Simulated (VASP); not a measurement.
# Ni3Pt with r2SCAN + rVV10: from relaxation to properties, part 2 of 15

Aim: relax Ni3Pt, then compute properties on the relaxed cell. The start is a computed cell from the Materials Project.

VASP 6.6.1, plane waves and PAW; the level of theory is named at each step.

So far: The structure; Magnetic order: ferromagnetic.

## 2. Magnetic order: ferromagnetic (continued)

Level of this step: r2SCAN with rVV10, spin-polarised from a ferromagnetic start; plane waves and PAW (Ni, Pt) (VASP).

OUTCAR, selected parts (step 2):

```text
ion  position               nearest neighbor table
   1  0.500  0.000  0.500-   2 2.56   3 2.56   4 2.56   3 2.56   4 2.56   2 2.56   3 2.56   3 2.56
                             2 2.56   4 2.56   4 2.56   2 2.56
   2  0.000  0.500  0.500-   1 2.56   3 2.56   4 2.56   3 2.56   4 2.56   1 2.56   4 2.56   4 2.56
                             1 2.56   3 2.56   3 2.56   1 2.56
   3  0.500  0.500  0.000-   1 2.56   2 2.56   4 2.56   1 2.56   2 2.56   1 2.56   4 2.56   1 2.56
                             2 2.56   4 2.56   2 2.56   4 2.56
   4  0.000  0.000  0.000-   1 2.56   2 2.56   3 2.56   1 2.56   2 2.56   2 2.56   3 2.56   2 2.56
                             1 2.56   3 2.56   1 2.56   3 2.56

  LATTYP: Found a simple cubic cell.
 ALAT       =     3.6245667900

 Subroutine GETGRP returns: Found 48 space group operations
 (whereof 48 operations were pure point group operations)

The static configuration has the point symmetry O_h .

 Found     20 irreducible k-points:

   k-points           NKPTS =     20   k-points in BZ     NKDIM =     20   number of bands    NBANDS=     30

   dimension x,y,z NGX =    24 NGY =   24 NGZ =   24
   dimension x,y,z NGXF=    48 NGYF=   48 NGZF=   48

   ENCUT  =  400.0 eV  29.40 Ry    5.42 a.u.   5.91  5.91  5.91*2*pi/ulx,y,z

   NELECT =      40.0000    total number of electrons

 k-points in reciprocal lattice and weights: Automatic mesh
   0.00000000  0.00000000  0.00000000       0.005
   0.16666667  0.00000000  0.00000000       0.028
   0.33333333  0.00000000  0.00000000       0.028
   0.50000000  0.00000000  0.00000000       0.014
   0.16666667  0.16666667  0.00000000       0.056
   0.33333333  0.16666667  0.00000000       0.111
   0.50000000  0.16666667  0.00000000       0.056
   0.33333333  0.33333333  0.00000000       0.056
   0.50000000  0.33333333  0.00000000       0.056
[...]
0.50000000  0.50000000  0.33333333       0.028
   0.50000000  0.50000000  0.50000000       0.005

 average (electrostatic) potential at core
       1 -86.7737       2 -86.7737       3 -86.7737       4 -69.5553

 E-fermi :   9.9137

 spin component 1
 k-point     1 :       0.0000    0.0000    0.0000
  band No.  band energies     occupation
    ...
     17       9.2686      1.00003
     18       9.2686      1.00003
     19       9.5787      1.01965
     20       9.5787      1.01965
     21       9.5787      1.01965
     22      12.2029     -0.00000
     23      12.2029     -0.00000
     24      12.2029     -0.00000
     25      18.2409      0.00000
     26      20.5939      0.00000
    ...

 k-point     2 :       0.1667    0.0000    0.0000
  band No.  band energies     occupation
    ...
     17       8.9664      1.00000
     18       8.9664      1.00000
     19       9.0395      1.00000
     20       9.1349      1.00000
     21       9.5678      1.01728
     22      10.6766     -0.00000
     23      13.3643     -0.00000
     24      13.3643     -0.00000
     25      18.8702      0.00000
     26      20.2948      0.00000
    ...

 k-point     3 :       0.3333    0.0000    0.0000
  band No.  band energies     occupation
    ...
     18       8.3485      1.00000
     19       8.6324      1.00000
     20       8.6985      1.00000
     21       8.8978      1.00000
     22       9.5476      1.01330
     23      15.4980      0.00000
     24      15.4980      0.00000
     25      19.2404      0.00000
     26      19.7209      0.00000
     27      20.6497      0.00000
    ...

 k-point     4 :       0.5000    0.0000    0.0000
  band No.  band energies     occupation
    ...
     18       8.1797      1.00000
     19       8.4273      1.00000
     20       8.6989      1.00000
     21       8.7717      1.00000
     22       9.5385      1.01168
     23      17.4685      0.00000
     24      17.4685      0.00000
     25      18.5905      0.00000
     26      18.5905      0.00000
     27      19.4261      0.00000
    ...

 k-point     5 :       0.1667    0.1667    0.0000
  band No.  band energies     occupation
    ...
     17       8.5661      1.00000
     18       8.9525      1.00000
     19       8.9654      1.00000
     20       8.9676      1.00000
     21       9.2410      1.00001
     22      11.6657     -0.00000
     23      11.9243     -0.00000
     24      14.2648      0.00000
     25      19.5709      0.00000
     26      20.1312      0.00000
    ...

 k-point     6 :       0.3333    0.1667    0.0000
  band No.  band energies     occupation
    ...
     18       8.5071      1.00000
     19       8.6184      1.00000
     20       8.7228      1.00000
     21       9.1680      1.00000
     22       9.6849      1.03433
     23      13.5613     -0.00000
     24      16.1988      0.00000
     25      17.6231      0.00000
     26      19.7875      0.00000
     27      21.1241      0.00000
    ...

  Total       -0.7199018     -0.7199018     -0.7199018     -0.0000000     -0.0000000     -0.0000000
  in kB      -24.2223080    -24.2223080    -24.2223080     -0.0000000     -0.0000000     -0.0000000
  external PRESSURE =     -24.2223080 kB  Pullay stress =       0.0000000 kB

  energy-cutoff  :      400.00
  volume of cell :       47.62
      direct lattice vectors                 reciprocal lattice vectors
     3.624566790  0.000000000  0.000000000     0.275895040  0.000000000  0.000000000
     0.000000000  3.624566790  0.000000000     0.000000000  0.275895040  0.000000000
     0.000000000  0.000000000  3.624566790     0.000000000  0.000000000  0.275895040

 POSITION                                       TOTAL-FORCE (eV/Angst)
 -----------------------------------------------------------------------------------
      1.81228      0.00000      1.81228         0.000000      0.000000      0.000000
      0.00000      1.81228      1.81228         0.000000      0.000000      0.000000
      1.81228      1.81228      0.00000         0.000000      0.000000      0.000000
      0.00000      0.00000      0.00000         0.000000      0.000000      0.000000
 -----------------------------------------------------------------------------------
    total drift:                                0.000000     -0.000000     -0.000000

  FREE ENERGIE OF THE ION-ELECTRON SYSTEM (eV)
  ---------------------------------------------------
  free  energy   TOTEN  =       -86.8290277709 eV

  energy  without entropy=      -86.8346356844  energy(sigma->0) =      -86.83089708

 total charge
# of ion       s       p       d       tot
------------------------------------------
    1        0.486   0.510   8.303   9.299
    2        0.486   0.510   8.303   9.299
    3        0.486   0.510   8.303   9.299
    4        0.752   0.674   8.086   9.512
--------------------------------------------------
tot          2.211   2.204  32.994  37.408

 magnetization (x)
# of ion       s       p       d       tot
------------------------------------------
    1       -0.005  -0.029   0.911   0.877
    2       -0.005  -0.029   0.911   0.877
    3       -0.005  -0.029   0.911   0.877
    4       -0.010  -0.053   0.399   0.336
--------------------------------------------------
tot         -0.026  -0.139   3.133   2.967

[... 6 further parts left out ...]
```

The k-mesh is coarse for a metal. SCAN-type functionals tend to overstate the moments of itinerant magnets. The PAW data sets were made with PBE, which is usual practice but a small mismatch for other functionals. At this level the cell is under a tension of 2.4 GPa, so at these settings it is away from equilibrium.

Numbers from this step:

* SCF cycles: 17
* electrons: 40
* bands: 30
* irreducible k-points: 20
* symmetry operations: 48
* free energy (TOTEN): -86.8290 eV
* energy at zero smearing: -86.8309 eV
* Fermi energy: 9.914 eV
* pressure: -2.422 GPa
* moment of the cell, from the last line of the log: 2.893 μB
* metallic: yes

Spin moment in the PAW sphere by atom:

| atom | spin moment in the PAW sphere (μB) |
| --- | --- |
| Ni1 | 0.877 |
| Ni2 | 0.877 |
| Ni3 | 0.877 |
| Pt4 | 0.336 |

The run ends ferromagnetic with a largest moment of 0.88 μB, and the mesh shows no gap.

Measured cost of this study's runs, whether or not they are used above (VASP, Ni3Pt, cutoff 400 eV), all on 8 MPI ranks of AMD EPYC 7R43 (Zen 3), shared host:

| run | level | atoms | k-mesh | runs | wall time |
| --- | --- | --- | --- | --- | --- |
| SCF | r2SCAN+rVV10, spin-polarised | 4 | 6×6×6 | 10 | 65 s to 2.3 min each |
| SCF | r2SCAN+rVV10, spin-polarised | 8 | 6×6×3 | 1 | 8.9 min |
| SCF | r2SCAN+rVV10, spin-polarised | 8 | 6×6×6 | 2 | 11 to 17 min each |
| cell relaxation | r2SCAN+rVV10, spin-polarised | 4 | 6×6×6 | 1 | 3.7 min |
| SCF and bands | r2SCAN+rVV10, spin-polarised | 4 | 6×6×6 | 1 | 3.2 min |
| SCF and DOS | r2SCAN+rVV10, spin-polarised | 4 | 9×9×9 | 1 | 2.4 min |
| SCF and bands | r2SCAN+rVV10, spin-orbit | 4 | 5×5×5 | 1 | 28 min |
| SCF and optical response | r2SCAN+rVV10, spin-polarised | 4 | 9×9×9 | 1 | 3.1 min |

(Continued in part 3 of 15.)

[Lines on the potential files, build, host, timing and source positions are cut from VASP's logs without a mark.]

[Logs are printed without paths, hosts, clocks, repeated set-up lines and the standing remarks that a program may print on its own settings, such as how far it seeks lower states.]

[Hosts, paths, dates, database ids (printed as entryN), source tags and the programs' standing remarks are cut or masked in the printed files.]

[A measured line is paired with the nearest computed mode of its activity, which favours agreement.]

[In band tables of VASP the shares of atoms and orbitals are scaled to a sum of 1 inside the atoms' spheres.]
